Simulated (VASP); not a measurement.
# TlIn (R-3m) in VASP: a series of runs, part 2 of 2

VASP 6.6.1. Earlier steps stand in the parts before.

### Step 4. Single point, PBEsol (strained and moved within the space group)

Input file INCAR:

```
SYSTEM = TlIn
ALGO = Normal
EDIFF = 1E-6
ENCUT = 520
GGA = PS
ISIF = 2
ISMEAR = 0
LASPH = .TRUE.
LCHARG = .TRUE.
LELF = .TRUE.
LREAL = .FALSE.
LVHAR = .TRUE.
LWAVE = .FALSE.
NBANDS = 20
NELM = 100
PREC = Accurate
SIGMA = 0.1
```

Input file KPOINTS:

```
k-points
0
G
  15 15 15
  0 0 0
```

Input file POSCAR:

```
TlIn
1.0
    1.7411716072      1.0052658961      5.3545275648
   -1.7411716072      1.0052658961      5.3545275648
    0.0000000000     -2.0105317923      5.3545275648
Tl In
1 1
Direct
    0.5000000000      0.5000000000      0.5000000000
    0.0000000000      0.0000000000      0.0000000000
```

Potentials or basis: VASP PAW PBE potentials, release 64 (Tl_d, In_d).

Command:

```bash
cat potpaw_PBE.64/Tl_d/POTCAR potpaw_PBE.64/In_d/POTCAR > POTCAR
mpirun -np 1 vasp_std > vasp.out
```

OUTCAR:

```text
SYSTEM = TlIn
   EDIFF = 1E-6
   ENCUT = 520
   GGA = PS
   ISIF = 2
   ISMEAR = 0
   LASPH = .TRUE.
   LREAL = .FALSE.
   NELM = 100
   PREC = Accurate

 ion  position               nearest neighbor table
   1  0.500  0.500  0.500-   2 3.35   2 3.35   2 3.35   2 3.35   2 3.35   2 3.35
   2  0.000  0.000  0.000-   1 3.35   1 3.35   1 3.35   1 3.35   1 3.35   1 3.35

  LATTYP: Found a trigonal (rhomboedric) cell.
 ALAT       =     5.7195457451
 COS(alpha) =     0.8146510743

  Lattice vectors:

 A1 = (   1.7411716072,   1.0052658961,   5.3545275648)
 A2 = (  -1.7411716072,   1.0052658961,   5.3545275648)
 A3 = (   0.0000000000,  -2.0105317923,   5.3545275648)

Analysis of symmetry for initial positions (statically):
=====================================================================
 Subroutine PRICEL returns:
 Original cell was already a primitive cell.

 Routine SETGRP: Setting up the symmetry group for a
 trigonal (rhombohedral) supercell.

 Subroutine GETGRP returns: Found 12 space group operations
 (whereof 12 operations were pure point group operations)
 out of a pool of 12 trial point group operations.

[... 154 lines left out ...]

 Free energy of the ion-electron system (eV)
  ---------------------------------------------------
  ext. energy  EPLUGINS =         0.00000000
  ---------------------------------------------------
  free energy    TOTEN  =        -5.56504316 eV

  energy without entropy =       -5.55914121  energy(sigma->0) =       -5.56209219

 E-fermi :   6.5436     XC(G=0): -10.2576

 val. band max:        6.5354996067   @ k =  -0.3333   0.1333   0.0667
 cond. band min:       6.5465795025   @ k =   0.4667   0.2667   0.0000
 fundamental gap:      0.0110798959
 Fermi energy:         6.5435808596

 k-point     1 :       0.0000    0.0000    0.0000
  band No.  band energies     occupation
      1      -7.9417      2.00000
      2      -7.8859      2.00000
      3      -7.8859      2.00000
      4      -7.7797      2.00000
      5      -7.7797      2.00000
      6      -5.0428      2.00000
[... 541 lines left out ...]
     19      16.8534      0.00000
     20      18.2533      0.00000

 [... further k-points ...]
[... 5 lines left out ...]
  --------------------------------------------------------------------------------------
  -------------------------------------------------------------------------------------
  Total       -0.6181873     -0.6181873     -0.3239834      0.0000000      0.0000000      0.0000000
  in kB      -17.6130961    -17.6130961     -9.2307807      0.0000000      0.0000000      0.0000000
  external PRESSURE =     -14.8189910 kB  Pullay stress =       0.0000000 kB

 VOLUME and BASIS-vectors are now :
 -----------------------------------------------------------------------------
  energy-cutoff  :      520.00
  volume of cell :       56.23
      direct lattice vectors                 reciprocal lattice vectors
     1.741171607  1.005265896  5.354527565     0.287162964  0.165793615  0.062252613
    -1.741171607  1.005265896  5.354527565    -0.287162964  0.165793615  0.062252613
     0.000000000 -2.010531792  5.354527565     0.000000000 -0.331587229  0.062252613

 POSITION                                       TOTAL-FORCE (eV/Angst)
 -----------------------------------------------------------------------------------
      0.00000     -0.00000      8.03179        -0.000000     -0.000000      0.000000
      0.00000      0.00000      0.00000         0.000000      0.000000     -0.000000
 -----------------------------------------------------------------------------------
    total drift:                                0.000000      0.000000     -0.000000

  FREE ENERGIE OF THE ION-ELECTRON SYSTEM (eV)
  ---------------------------------------------------
  free  energy   TOTEN  =        -5.5650431618 eV

  energy  without entropy=       -5.5591412125  energy(sigma->0) =       -5.56209219
```

OSZICAR:

```text
N       E                     dE             d eps       ncg     rms          rms(c)
DAV:   1     0.189588235852E+03    0.18959E+03   -0.13029E+04 13836   0.152E+03
DAV:   2     0.404819080116E+01   -0.18554E+03   -0.18036E+03 13996   0.364E+02
DAV:   3    -0.538339190027E+01   -0.94316E+01   -0.93555E+01 16304   0.869E+01
DAV:   4    -0.563003247066E+01   -0.24664E+00   -0.24638E+00 15636   0.131E+01
DAV:   5    -0.564258580925E+01   -0.12553E-01   -0.12553E-01 18920   0.293E+00    0.303E+00
DAV:   6    -0.557731673440E+01    0.65269E-01   -0.11922E-01 16660   0.407E+00    0.191E+00
DAV:   7    -0.556590218760E+01    0.11415E-01   -0.38481E-02 18268   0.216E+00    0.726E-01
DAV:   8    -0.556503490893E+01    0.86728E-03   -0.24178E-03 16076   0.561E-01    0.374E-02
DAV:   9    -0.556503926901E+01   -0.43601E-05   -0.57559E-05 19580   0.652E-02    0.139E-02
DAV:  10    -0.556504296466E+01   -0.36957E-05   -0.46413E-06 12720   0.164E-02    0.300E-03
DAV:  11    -0.556504316185E+01   -0.19719E-06   -0.64945E-07  8248   0.975E-03
   1 F= -.55650432E+01 E0= -.55620922E+01  d E =-.590195E-02
```

stdout:

```text
POSCAR found type information on POSCAR TlIn
 POSCAR found :  2 types and       2 ions
 scaLAPACK will be used
 -----------------------------------------------------------------------------
|                                                                             |
|                                                                             |
|     You enforced a specific xc type in the INCAR file but a different       |
|     I HOPE YOU KNOW WHAT YOU ARE DOING!                                     |
|                                                                             |
 -----------------------------------------------------------------------------

 LDA part: xc-table for (Slater+PW92), standard interpolation
 POSCAR, INCAR and KPOINTS ok, starting setup
 FFT: planning ... GRIDC
 FFT: planning ... GRID_SOFT
 FFT: planning ... GRID
 WAVECAR not read
 entering main loop
```

Run time: 11 min. Hardware: 1 thread of Intel Xeon Platinum 8488C (Sapphire Rapids), shared host; peak memory 0.61 GiB.

Results:

| Quantity | Value |
| --- | --- |
| Free energy | -5.5650 eV |
| Pressure | -1.5 GPa |
| Band gap on the k mesh | none (metal or under the smearing width) |

Levels at points of the mesh, in eV from the Fermi level:
```
           k point  band 9  band 10  band 11  band 12  band 13  band 14  band 15  band 16  band 17  band 18
(0.00, 0.00, 0.00)  -11.19   -11.19    -9.68    -4.10    -2.82     7.38     7.38     9.72     9.72    10.09
```

Caveat: the PAW data sets were made with another functional, which shifts forces and pressure a little. The run has no spin-orbit coupling, so splittings on Tl are missing.

### Step 5. Single point, PBEsol (biaxial strain in the a-b plane, c and atoms relaxed: +6.0 %)

Input file INCAR:

```
SYSTEM = TlIn
PREC     = Accurate       ! precision mode
ENCUT    = 520            ! plane-wave cutoff, eV
EDIFF    = 1E-6           ! SCF threshold, eV
ISMEAR   = 0              ! smearing method
SIGMA    = 0.1            ! smearing width, eV
LREAL    = .FALSE.        ! projectors in reciprocal space
LASPH    = .TRUE.         ! aspherical terms in the spheres
NELM     = 100            ! most SCF steps
ALGO     = Normal         ! electronic algorithm
ISIF     = 2              ! what is computed and relaxed
LWAVE    = .FALSE.        ! write WAVECAR
LCHARG   = .FALSE.        ! write CHGCAR
GGA      = PS             ! functional
NBANDS   = 48             ! bands
```

Input file KPOINTS:

```
regular mesh
0
G
  12 12 2
  0 0 0
```

Input file POSCAR:

```
TlIn
1.0
    3.5637526038      0.0000000000      0.0000000000
   -1.7818763019      3.0863002877      0.0000000000
    0.0000000000      0.0000000000     15.3440868863
Tl In
3 3
Direct
    0.6666666667      0.3333333333      0.8333333333
    0.3333333333      0.6666666667      0.1666666667
    0.0000000000      0.0000000000      0.5000000000
    0.0000000000      0.0000000000      0.0000000000
    0.6666666667      0.3333333333      0.3333333333
    0.3333333333      0.6666666667      0.6666666667
```

Potentials or basis: VASP PAW PBE potentials, release 64 (Tl_d, In_d).

Command:

```bash
cat potpaw_PBE.64/Tl_d/POTCAR potpaw_PBE.64/In_d/POTCAR > POTCAR
mpirun -np 1 vasp_std > vasp.out
```

OUTCAR:

```text
SYSTEM = TlIn
   PREC = Accurate
   ENCUT = 520
   EDIFF = 1E-6
   ISMEAR = 0
   LREAL = .FALSE.
   LASPH = .TRUE.
   NELM = 100
   ISIF = 2
   GGA = PS

 ion  position               nearest neighbor table
   1  0.667  0.333  0.833-   6 3.28   6 3.28   6 3.28   4 3.28   4 3.28   4 3.28
   2  0.333  0.667  0.167-   5 3.28   5 3.28   5 3.28   4 3.28   4 3.28   4 3.28
   3  0.000  0.000  0.500-   5 3.28   6 3.28   5 3.28   6 3.28   5 3.28   6 3.28
   4  0.000  0.000  0.000-   1 3.28   2 3.28   1 3.28   2 3.28   1 3.28   2 3.28
   5  0.667  0.333  0.333-   2 3.28   2 3.28   2 3.28   3 3.28   3 3.28   3 3.28
   6  0.333  0.667  0.667-   1 3.28   1 3.28   1 3.28   3 3.28   3 3.28   3 3.28

[... 1447 lines left out ...]
  Total       -1.7282495     -1.7282495     -0.0698619      0.0000000      0.0000000     -0.0000000
  in kB      -16.4070401    -16.4070401     -0.6632300      0.0000000      0.0000000     -0.0000000
  external PRESSURE =     -11.1591034 kB  Pullay stress =       0.0000000 kB

 VOLUME and BASIS-vectors are now :
 -----------------------------------------------------------------------------
  energy-cutoff  :      520.00
  volume of cell :      168.77
      direct lattice vectors                 reciprocal lattice vectors
     3.563752604  0.000000000  0.000000000     0.280603092  0.162006271  0.000000000
    -1.781876302  3.086300288  0.000000000     0.000000000  0.324012541  0.000000000
     0.000000000  0.000000000 15.344086886     0.000000000  0.000000000  0.065171685

 POSITION                                       TOTAL-FORCE (eV/Angst)
 -----------------------------------------------------------------------------------
      1.78188      1.02877     12.78674         0.000000     -0.000000      0.000000
     -0.00000      2.05753      2.55735         0.000000     -0.000000     -0.000000
      0.00000      0.00000      7.67204         0.000000     -0.000000     -0.000000
      0.00000      0.00000      0.00000        -0.000000     -0.000000     -0.000000
      1.78188      1.02877      5.11470         0.000000      0.000000     -0.000000
     -0.00000      2.05753     10.22939        -0.000000     -0.000000     -0.000000
 -----------------------------------------------------------------------------------
    total drift:                               -0.000000      0.000000      0.000000

  FREE ENERGIE OF THE ION-ELECTRON SYSTEM (eV)
  ---------------------------------------------------
  free  energy   TOTEN  =       -16.5995410259 eV

  energy  without entropy=      -16.5768731114  energy(sigma->0) =      -16.58820707
```

OSZICAR:

```text
N       E                     dE             d eps       ncg     rms          rms(c)
DAV:   1     0.790629804472E+03    0.79063E+03   -0.36972E+04  3680   0.195E+03
DAV:   2     0.706824842114E+02   -0.71995E+03   -0.69195E+03  3680   0.512E+02
DAV:   3    -0.133302096917E+02   -0.84013E+02   -0.81924E+02  4128   0.188E+02
DAV:   4    -0.166573606212E+02   -0.33272E+01   -0.33119E+01  4160   0.370E+01
DAV:   5    -0.168346354937E+02   -0.17727E+00   -0.17724E+00  5664   0.769E+00    0.543E+00
DAV:   6    -0.166372360465E+02    0.19740E+00   -0.42896E-01  4464   0.528E+00    0.330E+00
DAV:   7    -0.166021320969E+02    0.35104E-01   -0.14165E-01  4552   0.285E+00    0.120E+00
DAV:   8    -0.165994984361E+02    0.26337E-02   -0.96069E-03  4128   0.764E-01    0.900E-02
DAV:   9    -0.165995328659E+02   -0.34430E-04   -0.41123E-04  5608   0.120E-01    0.436E-02
DAV:  10    -0.165995387568E+02   -0.58908E-05   -0.14702E-05  4512   0.227E-02    0.196E-02
DAV:  11    -0.165995411348E+02   -0.23780E-05   -0.31861E-06  3048   0.118E-02    0.309E-03
DAV:  12    -0.165995410259E+02    0.10888E-06   -0.41965E-07  2280   0.557E-03
   1 F= -.16599541E+02 E0= -.16588207E+02  d E =-.226679E-01
```

stdout:

```text
POSCAR found type information on POSCAR TlIn
 POSCAR found :  2 types and       6 ions
 scaLAPACK will be used
 -----------------------------------------------------------------------------
|                                                                             |
|                                                                             |
|     You enforced a specific xc type in the INCAR file but a different       |
|     I HOPE YOU KNOW WHAT YOU ARE DOING!                                     |
|                                                                             |
 -----------------------------------------------------------------------------

 LDA part: xc-table for (Slater+PW92), standard interpolation
 POSCAR, INCAR and KPOINTS ok, starting setup
 FFT: planning ... GRIDC
 FFT: planning ... GRID_SOFT
 FFT: planning ... GRID
 WAVECAR not read
 entering main loop
```

Run time: 4.4 min. Hardware: 1 thread of Intel Xeon Platinum 8259CL at 2.50GHz (Skylake/Cascade Lake), shared host; peak memory 0.45 GiB.

Results:

```
Free energy            : -16.5995 eV
Pressure               : -1.1 GPa
Band gap on the k mesh : none (metal or under the smearing width)
```

Levels at points of the mesh, in eV from the Fermi level:
```tsv
k point	band 36	band 37	band 38	band 39	band 40	band 41	band 42	band 43
(0.00, 0.00, 0.00)	-3.36	-2.51	2.11	2.11	6.61	6.61	7.10	7.10
(0.50, 0.00, 0.00)	-3.16	-2.59	-1.91	-1.55	-1.55	0.88	0.88	2.42
(0.00, 0.00, 0.50)	-4.99	-0.54	-0.54	4.87	5.21	6.74	6.74	6.74
(0.50, 0.00, 0.50)	-3.56	-2.66	-2.66	-0.65	-0.65	-0.13	0.03	3.15
```

Caveat: the PAW data sets were made with another functional, which shifts forces and pressure a little. Spin-orbit coupling is left out, which matters for the levels of Tl.

### Step 6. The runs side by side

```tsv
potentials or basis	cell	k mesh	gap on the mesh (eV)	pressure (GPa)
VASP PAW PBE potentials, release 64 (Tl_d, In_d)	strained and moved within a subgroup	15 × 15 × 15	none	0.4
VASP PAW PBE potentials, release 64 (Ga_d, In_d)	Tl replaced by Ga, lengths x 0.952, strained and moved within the space group	15 × 15 × 15	none	-6.7
VASP PAW PBE potentials, release 64 (Tl_d, In_d)	strained and moved within the space group	15 × 15 × 15	none	-1.5
VASP PAW PBE potentials, release 64 (Tl_d, In_d)	biaxial strain in the a-b plane, c and atoms relaxed: +6.0 %	12 × 12 × 2	none	-1.1
```

Alike in all rows: task single point; level PBEsol; no spin polarisation; cutoff (eV) 520; smearing gaussian 0.1 eV.

Caveats: the PAW data sets were made with another functional, which shifts forces and pressure a little.

Total energies depend on the potentials used, so only differences within one code and one set of settings carry meaning.
